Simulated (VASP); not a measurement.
# TaRu (P4/mmm) in VASP: notebook

The runs below take TaRu through single point, with PBEsol.

Program: VASP 6.6.1. These are calculated values, not measurements. Logs are shortened: lines on timing, memory, paths and dates and some standing lists are left out, and cuts for length are marked.

## 1. The cell of the first run

It takes space group P4/mmm (No. 123, tetragonal). Conventional cell: a = 3.223 Å, b = 3.223 Å, c = 3.041 Å, α = 90.00°, β = 90.00°, γ = 90.00°. Within 3.6 Å of Ta (site symmetry 4/mmm) lie 8 Ru at 2.74 Å and 6 Ta at 3.04 to 3.22 Å. Within 3.6 Å of Ru (site symmetry 4/mmm) lie 8 Ta at 2.74 Å and 6 Ru at 3.04 to 3.22 Å.

## 2. Single point, PBEsol

Contents of INCAR:

```
PREC = Accurate
ENCUT = 520
EDIFF = 1E-7
ISMEAR = 0
SIGMA = 0.15
LREAL = F
LASPH = T
NELM = 80
ALGO = Fast
ISIF = 2
LWAVE = F
LCHARG = F
GGA = PS
NBANDS = 20
```

Contents of KPOINTS:

```
Automatic mesh
0
Gamma
  18 18 16
```

Contents of POSCAR:

```
TaRu
1.0
    3.2229519371      0.0000000000      0.0000000000
    0.0000000000      3.2229519371      0.0000000000
    0.0000000000      0.0000000000      3.0410076966
Ta Ru
1 1
Direct
    0.5000000000      0.5000000000      0.5000000000
    0.0000000000      0.0000000000      0.0000000000
```

Potentials or basis: VASP PAW PBE potentials, release 64 (Ta_pv, Ru_pv).

On the command line:

```
cat potpaw_PBE.64/Ta_pv/POTCAR potpaw_PBE.64/Ru_pv/POTCAR > POTCAR
mpirun -np 1 vasp_std > vasp.out
```

OUTCAR:

```text
PREC = Accurate
   ENCUT = 520
   EDIFF = 1E-7
   ISMEAR = 0
   LREAL = F
   LASPH = T
   NELM = 80
   ISIF = 2
   GGA = PS

 ion  position               nearest neighbor table
   1  0.500  0.500  0.500-   2 2.74   2 2.74   2 2.74   2 2.74   2 2.74   2 2.74   2 2.74   2 2.74

   2  0.000  0.000  0.000-   1 2.74   1 2.74   1 2.74   1 2.74   1 2.74   1 2.74   1 2.74   1 2.74

  LATTYP: Found a simple tetragonal cell.
 ALAT       =     3.2229519371
 C/A-ratio  =     0.9435473305

  Lattice vectors:

 A1 = (   3.2229519371,   0.0000000000,   0.0000000000)
 A2 = (   0.0000000000,   3.2229519371,   0.0000000000)
 A3 = (   0.0000000000,   0.0000000000,   3.0410076966)

Analysis of symmetry for initial positions (statically):
=====================================================================
 Subroutine PRICEL returns:
 Original cell was already a primitive cell.

 Routine SETGRP: Setting up the symmetry group for a
 simple tetragonal supercell.

 Subroutine GETGRP returns: Found 16 space group operations
 (whereof 16 operations were pure point group operations)
 out of a pool of 16 trial point group operations.

The static configuration has the point symmetry D_4h.

Analysis of symmetry for dynamics (positions and initial velocities):
=====================================================================
 Subroutine PRICEL returns:
 Original cell was already a primitive cell.

 Routine SETGRP: Setting up the symmetry group for a
 simple tetragonal supercell.

 Subroutine GETGRP returns: Found 16 space group operations
 (whereof 16 operations were pure point group operations)
 out of a pool of 16 trial point group operations.

The dynamic configuration has the point symmetry D_4h.

 Subroutine INISYM returns: Found 16 space group operations
 (whereof 16 operations are pure point group operations),
 and found     1 'primitive' translations

----------------------------------------------------------------------------------------

                                     Primitive cell

  volume of cell :      31.5882

  direct lattice vectors                    reciprocal lattice vectors
     3.222951937  0.000000000  0.000000000     0.310274562  0.000000000  0.000000000
     0.000000000  3.222951937  0.000000000     0.000000000  0.310274562  0.000000000
     0.000000000  0.000000000  3.041007697     0.000000000  0.000000000  0.328838365

  length of vectors
     3.222951937  3.222951937  3.041007697     0.310274562  0.310274562  0.328838365

  position of ions in fractional coordinates (direct lattice)
     0.500000000  0.500000000  0.500000000
     0.000000000  0.000000000  0.000000000

  ion indices of the primitive-cell ions
   primitive index   ion index
                 1           1
                 2           2

----------------------------------------------------------------------------------------

 KPOINTS: Automatic mesh

Automatic generation of k-mesh.
 Grid dimensions read from file:
 generate k-points for:   18   18   16

 Generating k-lattice:

  Cartesian coordinates                     Fractional coordinates (reciprocal lattice)
     0.017237476  0.000000000  0.000000000     0.055555556  0.000000000  0.000000000
     0.000000000  0.017237476  0.000000000     0.000000000  0.055555556  0.000000000
     0.000000000  0.000000000  0.020552398     0.000000000  0.000000000  0.062500000

  Length of vectors
     0.017237476  0.017237476  0.020552398

  Shift w.r.t. Gamma in fractional coordinates (k-lattice)
     0.000000000  0.000000000  0.000000000

 Subroutine IBZKPT returns following result:
 ===========================================

 Found    495 irreducible k-points:

 Following reciprocal coordinates:
            Coordinates               Weight
  0.000000  0.000000  0.000000      1.000000
  0.055556  0.000000  0.000000      4.000000
  0.111111  0.000000  0.000000      4.000000
  0.166667  0.000000  0.000000      4.000000
  0.222222  0.000000  0.000000      4.000000
  0.277778  0.000000  0.000000      4.000000
[... 16 lines left out ...]
  0.277778  0.111111  0.000000      8.000000
  0.333333  0.111111  0.000000      8.000000
 [... further k-points ...]
   k-points           NKPTS =    495   k-points in BZ     NKDIM =    495   number of bands    NBANDS=     20
   number of dos      NEDOS =    301   number of ions     NIONS =      2
   total plane-waves  NPLWV =  13824
   dimension x,y,z NGX =    24 NGY =   24 NGZ =   24
   dimension x,y,z NGXF=    48 NGYF=   48 NGZF=   48
   ions per type =               1   1
   NGX,Y,Z   is equivalent  to a cutoff of  12.38, 12.38, 13.12 a.u.
   NGXF,Y,Z  is equivalent  to a cutoff of  24.76, 24.76, 26.24 a.u.
 SYSTEM =  unknown system
   PREC   = accura    normal or accurate (medium, high low for compatibility)
   ISTART =      0    job   : 0-new  1-cont  2-samecut
   ICHARG =      2    charge: 1-file 2-atom 10-const
   ISPIN  =      1    spin polarized calculation?
   LNONCOLLINEAR =      F non collinear calculations
   LSORBIT =      F    spin-orbit coupling
   LASPH  =      T    aspherical Exc in radial PAW
   ENCUT  =  520.0 eV  38.22 Ry    6.18 a.u.   5.99  5.99  5.65*2*pi/ulx,y,z
   NELM   =     80;   NELMIN=  2; NELMDL= -5     # of ELM steps
   EDIFF  = 0.1E-06   stopping-criterion for ELM
   LREAL  =      F    real-space projection
   EDIFFG = 0.1E-05   stopping-criterion for IOM
   NSW    =      0    number of steps for IOM
   IBRION =     -1    ionic relax: 0-MD 1-quasi-New 2-CG
   NFREE  =      0    steps in history (QN), initial steepest desc. (CG)
   ISIF   =      2    stress and relaxation
   ISYM   =      2    0-nonsym 1-usesym 2-fastsym
   POTIM  = 0.5000    time-step for ionic-motion
   TEBEG  =    0.0;   TEEND  =   0.0 temperature during run
   PSTRESS=    0.0 pullay stress
   NELECT =      25.0000    total number of electrons
   NUPDOWN=      -1.0000    fix difference up-down
   EMIN   =  10.00;   EMAX   =-10.00  energy-range for DOS
   EFERMI =   0.00;   METHOD = LEGACY
   ISMEAR =     0;   SIGMA  =   0.15  broadening in eV -4-tet -1-fermi 0-gaus
   EFERMI_NEDOS =   21; number of points for ismear=-14 and -15
   IALGO  =     68    algorithm
   IMIX   =      4    mixing-type and parameters
     AMIX     =   0.40;   BMIX     =  1.00
     AMIX_MAG =   1.60;   BMIX_MAG =  1.00
  volume/ion in A,a.u.               =      15.79       106.58
  Fermi-wavevector in a.u.,A,eV,Ry     =   1.514304  2.861620 31.199751  2.293117
  Thomas-Fermi vector in A             =   2.623980
   LORBIT       =      0    0 simple, 1 ext, 2 COOP (PROOUT), +10 PAW based schemes
   GGA     = PS    functional components
   LHFCALC =     F    Hartree Fock is set to
   AEXX    =    0.0000 exact exchange contribution
   IVDW    =     0    specifies the selected vdW correction
   LEPSILON=     F    determine dielectric tensor
   LRPA    =     F    only Hartree local field effects (RPA)
 non-spin polarized calculation
 RMM-DIIS sequential band-by-band and
 Gauss-broadening in eV      SIGMA  =   0.15
  energy-cutoff  :      520.00
  volume of cell :       31.59
 maximum number of plane-waves:       876
 NGX is ok and might be reduce to    24
   NGX = 11   NGY = 11   NGZ = 11

 number of electron      25.0000003 magnetization

 Free energy of the ion-electron system (eV)
  ---------------------------------------------------
  ext. energy  EPLUGINS =         0.00000000
  ---------------------------------------------------
  free energy    TOTEN  =       -23.25026367 eV

  energy without entropy =      -23.21982657  energy(sigma->0) =      -23.23504512

 E-fermi :   9.3610     XC(G=0): -13.4020

 val. band max:        9.3605281197   @ k =   0.4444   0.3333   0.1875
 cond. band min:       9.3618957662   @ k =   0.3889   0.3889   0.0000
 fundamental gap:      0.0013676465
 Fermi energy:         9.3610487859

 k-point     1 :       0.0000    0.0000    0.0000
  band No.  band energies     occupation
      1     -33.7066      2.00000
      2     -33.7066      2.00000
      3     -33.6450      2.00000
      4     -25.5391      2.00000
      5     -25.5391      2.00000
      6     -25.4394      2.00000
[... 12 lines left out ...]
     19      17.0146      0.00000
     20      18.6624      0.00000

 k-point     2 :       0.0556    0.0000    0.0000
  band No.  band energies     occupation
      1     -33.7089      2.00000
      2     -33.7060      2.00000
      3     -33.6445      2.00000
      4     -25.5484      2.00000
      5     -25.5394      2.00000
      6     -25.4394      2.00000
[... 12 lines left out ...]
     19      17.3734      0.00000
     20      18.9287      0.00000

 k-point     3 :       0.1111    0.0000    0.0000
  band No.  band energies     occupation
      1     -33.7157      2.00000
      2     -33.7043      2.00000
      3     -33.6432      2.00000
      4     -25.5750      2.00000
      5     -25.5403      2.00000
      6     -25.4396      2.00000
[... 12 lines left out ...]
     19      18.2233      0.00000
     20      19.6296      0.00000

 k-point     4 :       0.1667    0.0000    0.0000
  band No.  band energies     occupation
      1     -33.7262      2.00000
      2     -33.7018      2.00000
      3     -33.6411      2.00000
      4     -25.6155      2.00000
      5     -25.5415      2.00000
      6     -25.4398      2.00000
[... 12 lines left out ...]
     19      19.2985      0.00000
     20      20.6000      0.00000

 k-point     5 :       0.2222    0.0000    0.0000
  band No.  band energies     occupation
      1     -33.7390      2.00000
      2     -33.6987      2.00000
      3     -33.6386      2.00000
      4     -25.6648      2.00000
      5     -25.5431      2.00000
      6     -25.4401      2.00000
[... 12 lines left out ...]
     19      20.4825      0.00000
     20      21.6551      0.00000

 k-point     6 :       0.2778    0.0000    0.0000
  band No.  band energies     occupation
      1     -33.7525      2.00000
      2     -33.6954      2.00000
      3     -33.6359      2.00000
      4     -25.7167      2.00000
      5     -25.5448      2.00000
      6     -25.4404      2.00000
[... 12 lines left out ...]
     19      19.7175      0.00000
     20      21.7211      0.00000

 k-point     7 :       0.3333    0.0000    0.0000
  band No.  band energies     occupation
      1     -33.7652      2.00000
      2     -33.6922      2.00000
      3     -33.6334      2.00000
      4     -25.7652      2.00000
      5     -25.5463      2.00000
      6     -25.4407      2.00000
[... 12 lines left out ...]
     19      19.7155      0.00000
     20      22.9734      0.00000
[... 277 lines left out ...]
 k-point    20 :       0.1111    0.1111    0.0000
  band No.  band energies     occupation
      1     -33.7176      2.00000
      2     -33.7104      2.00000
      3     -33.6415      2.00000
      4     -25.5844      2.00000
      5     -25.5650      2.00000
      6     -25.4394      2.00000
[... 12 lines left out ...]
     19      17.8379      0.00000
     20      20.3063      0.00000

 k-point    21 :       0.1667    0.1111    0.0000
  band No.  band energies     occupation
      1     -33.7266      2.00000
      2     -33.7104      2.00000
      3     -33.6395      2.00000
      4     -25.6176      2.00000
      5     -25.5705      2.00000
      6     -25.4392      2.00000
[... 12 lines left out ...]
     19      18.5334      0.00000
     20      21.0699      0.00000

 k-point    22 :       0.2222    0.1111    0.0000
  band No.  band energies     occupation
      1     -33.7395      2.00000
      2     -33.7086      2.00000
      3     -33.6371      2.00000
      4     -25.6635      2.00000
      5     -25.5717      2.00000
      6     -25.4390      2.00000
[... 12 lines left out ...]
     19      19.5384      0.00000
     20      21.9172      0.00000

 k-point    23 :       0.2778    0.1111    0.0000
  band No.  band energies     occupation
      1     -33.7534      2.00000
      2     -33.7064      2.00000
      3     -33.6346      2.00000
      4     -25.7126      2.00000
      5     -25.5722      2.00000
      6     -25.4387      2.00000
[... 12 lines left out ...]
     19      19.7140      0.00000
     20      20.5745      0.00000

 k-point    24 :       0.3333    0.1111    0.0000
  band No.  band energies     occupation
      1     -33.7665      2.00000
      2     -33.7043      2.00000
      3     -33.6322      2.00000
      4     -25.7586      2.00000
      5     -25.5725      2.00000
      6     -25.4385      2.00000
[... 12 lines left out ...]
     19      19.7148      0.00000
     20      21.5121      0.00000

 [... further k-points ...]

------------------------ aborting loop because EDIFF is reached ----------------------------------------

  FORCE on cell =-STRESS in cart. coord.  units (eV):
  Direction    XX          YY          ZZ          XY          YZ          ZX
  --------------------------------------------------------------------------------------
  -------------------------------------------------------------------------------------
  Total       -0.9987127     -0.9987127     -0.9474032      0.0000000      0.0000000      0.0000000
  in kB      -50.6554284    -50.6554284    -48.0529717      0.0000000      0.0000000      0.0000000
  external PRESSURE =     -49.7879429 kB  Pullay stress =       0.0000000 kB

 VOLUME and BASIS-vectors are now :
 -----------------------------------------------------------------------------
  energy-cutoff  :      520.00
  volume of cell :       31.59
      direct lattice vectors                 reciprocal lattice vectors
     3.222951937  0.000000000  0.000000000     0.310274562  0.000000000  0.000000000
     0.000000000  3.222951937  0.000000000     0.000000000  0.310274562  0.000000000
     0.000000000  0.000000000  3.041007697     0.000000000  0.000000000  0.328838365

 POSITION                                       TOTAL-FORCE (eV/Angst)
 -----------------------------------------------------------------------------------
      1.61148      1.61148      1.52050         0.000000      0.000000      0.000000
      0.00000      0.00000      0.00000         0.000000      0.000000      0.000000
 -----------------------------------------------------------------------------------
    total drift:                                0.000000      0.000000     -0.000000

  FREE ENERGIE OF THE ION-ELECTRON SYSTEM (eV)
  ---------------------------------------------------
  free  energy   TOTEN  =       -23.2502636688 eV

  energy  without entropy=      -23.2198265670  energy(sigma->0) =      -23.23504512
```

It took 2.4 min on 1 thread of AMD EPYC 9R45 (Zen 5), shared host; peak memory 0.37 GiB.

Results:

```
Free energy            : -23.2503 eV
Pressure               : -5.0 GPa
Band gap on the k mesh : zero (an odd number of electrons rules out a gap without spin polarisation)
```

Levels at points of the mesh, in eV from the Fermi level:
```csv
k point,band 8,band 9,band 10,band 11,band 12,band 13,band 14,band 15,band 16,band 17
"(0.00, 0.00, 0.00)",-5.98,-5.86,-2.67,-2.10,-2.10,0.63,1.49,4.21,4.21,4.27
"(0.50, 0.00, 0.00)",-4.78,-3.91,-2.46,-2.39,-2.02,-1.20,-0.12,0.57,0.61,2.56
"(0.50, 0.50, 0.00)",-5.91,-3.59,-3.59,-0.46,-0.30,0.34,0.34,1.07,3.86,4.49
"(0.00, 0.00, 0.50)",-4.47,-3.73,-2.49,-2.49,-2.15,-1.46,-0.33,-0.33,1.57,2.16
"(0.50, 0.00, 0.50)",-5.98,-4.25,-4.25,-0.35,0.62,0.78,0.82,1.97,4.34,4.48
"(0.50, 0.50, 0.50)",-3.80,-3.54,-3.07,-3.07,-2.66,-0.34,-0.03,4.13,4.58,7.28
```

Caveat: the cell stands under tension; the PAW data sets were made with another functional, which shifts forces and pressure a little; spin-orbit coupling is left out, which moves the levels of the heavy elements.

## 3. Single point, PBEsol

Contents of INCAR:

```
PREC = Accurate
ENCUT = 520
EDIFF = 1E-7
ISMEAR = 0
SIGMA = 0.15
LREAL = False
LASPH = True
NELM = 80
ALGO = Fast
ISIF = 2
LWAVE = False
LCHARG = False
GGA = PS
NBANDS = 20
```

KPOINTS is that of step 2.

Contents of POSCAR:

```
TaRu
1.0
    3.1390449054      0.0000000000      0.0000000000
    0.0000000000      3.1390449054      0.0000000000
    0.0000000000      0.0000000000      3.2057534653
Ta Ru
1 1
Direct
    0.5000000000      0.5000000000      0.5000000000
    0.0000000000      0.0000000000      0.0000000000
```

Potentials or basis: VASP PAW PBE potentials, release 64 (Ta_pv, Ru_pv).

On the command line:

```
cat potpaw_PBE.64/Ta_pv/POTCAR potpaw_PBE.64/Ru_pv/POTCAR > POTCAR
mpirun -np 1 vasp_std > vasp.out
```

Wall time 2.4 min (1 thread of AMD EPYC 9R45 (Zen 5), shared host); peak memory 0.37 GiB.

It converged, with:

```
Free energy            : -23.2415 eV
Pressure               : -5.1 GPa
Band gap on the k mesh : zero (an odd number of electrons rules out a gap without spin polarisation)
```

Stress tensor (GPa, compression positive):
```
-6.54  0.00  0.00
 0.00 -6.54  0.00
 0.00  0.00 -2.28
```

Levels at points of the mesh, in eV from the Fermi level:
```
           k point  band 8  band 9  band 10  band 11  band 12  band 13  band 14  band 15  band 16  band 17
(0.00, 0.00, 0.00)   -6.03   -5.99    -2.46    -2.46    -2.28     0.85     1.16     4.11     4.14     4.14
(0.50, 0.00, 0.00)   -4.73   -3.92    -2.49    -2.40    -2.37    -1.42    -0.23     0.01     0.94     2.27
(0.50, 0.50, 0.00)   -6.05   -4.29    -4.29    -0.30     0.27     0.65     0.65     1.88     4.28     4.43
(0.00, 0.00, 0.50)   -4.84   -4.00    -2.50    -2.33    -2.33    -1.35     0.08     0.08     0.62     2.41
(0.50, 0.00, 0.50)   -6.04   -4.07    -4.05    -0.43     0.04     0.48     0.51     1.52     4.09     4.37
(0.50, 0.50, 0.50)   -3.76   -3.76    -3.10    -2.97    -2.97    -0.33    -0.23     4.21     4.45     7.12
```

Caveat: the cell stands under tension; the PAW data sets were made with another functional, which shifts forces and pressure a little; spin-orbit coupling is left out, which moves the levels of the heavy elements.

(Continued in part 2 of 2.)
